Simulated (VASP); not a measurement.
## CeO2: electronic free energy of the static lattice less the lowest against volume, fitted and tested on a withheld row

System: CeO2, 1 Ce and 2 O in the cell, space group Fm-3m. From the study “CeO2: structure and properties in VASP”.

Method: PBE, DFT+U (Ce f 5 eV), spin-polarised from a ferromagnetic start (one magnetic atom a cell); plane waves and PAW (Ce, O) (VASP 6.6.1). Settings shared by all rows: PAW datasets (Ce, O), PAW release PBE 64, 6×6×6 k-mesh, ENCUT 520 eV, ISMEAR 0, SIGMA 0.05 eV, starting moments 1 0 0 μB. Semilocal functionals usually underestimate gaps. Only the typed magnetic starts were tried, so the magnetic ground state may differ and with it the other results. No search among competing phases was made, and a listed structure need not be the one stable at ambient conditions. All values are for a static lattice at zero temperature.

Each row is one run; the cell is scaled evenly and the fractional positions agree within 0.0002.

The table, with one value held back:

```csv
volume (Å³/atom),electronic free energy of the static lattice less the lowest (meV/atom)
13.041,33.26
13.318,14.56
13.596,3.73
13.873,0.00
14.151,2.57
14.428,?
14.706,24.23
```

Q: Fit the rows given and predict the electronic free energy of the static lattice less the lowest at volume = 14.428 Å³/atom.

**Law.** Energy against volume follows the Birch–Murnaghan form, which is a polynomial in the Eulerian strain: third order, a cubic in t = (V/13.873)^(−2/3) − 1. In symbols, E = c0 + c1 t + c2 t² + c3 t³, with electronic free energy of the static lattice less the lowest in meV/atom.

**Fit.** Least squares on 6 rows gives c0 = -0.01348, c1 = 35.164, c2 = 17761.3 and c3 = 4296.52.

```csv
volume (Å³/atom),t,computed,fit,computed − fit
13.041,0.042093,33.26,33.256,0.004
13.318,0.027592,14.56,14.570,-0.010
13.596,0.013537,3.73,3.728,0.002
13.873,0,0.00,-0.013,0.013
14.151,-0.01314,2.57,2.581,-0.011
14.706,-0.038128,24.23,24.228,0.002
```

The slope vanishes at t = -9.90e-4, so the minimum lies at V = 13.873 × (1 + t)^(−3/2) = 13.89 Å³/atom. There B = V d²E/dV² = (4/9)(1 + t)² (d²E/dt²) / V = 182 GPa.

**Prediction.** At volume = 14.428 Å³/atom, t = -0.025812, so the law predicts 10.838 meV/atom. The computed value is 10.89 meV/atom, 0.052 above the prediction. The row lies between fitted rows, so this is an interpolation. The miss is 6.1 times the rms residual of the fit, 0.008.

Wall times in the study that this comes from, which may hold more runs than are used here (VASP, SCF, PBE+U, spin-polarised, CeO2, 3 atoms, k-mesh 6×6×6, cutoff 520 eV): 6 runs, 42 to 60 s each, on 2 MPI ranks of AMD EPYC 7R43 (Zen 3), shared host.

[Lines on the potential files, build, host, timing and source positions are cut from VASP's logs without a mark.]

[Logs are printed without paths, hosts, clocks, repeated set-up lines and the standing remarks that a program may print on its own settings, such as how far it seeks lower states.]

[Hosts, paths, dates, database ids (printed as entryN), source tags and the programs' standing remarks are cut or masked in the printed files.]

[A measured line is paired with the nearest computed mode of its activity, which favours agreement.]

[In band tables of VASP the shares of atoms and orbitals are scaled to a sum of 1 inside the atoms' spheres.]
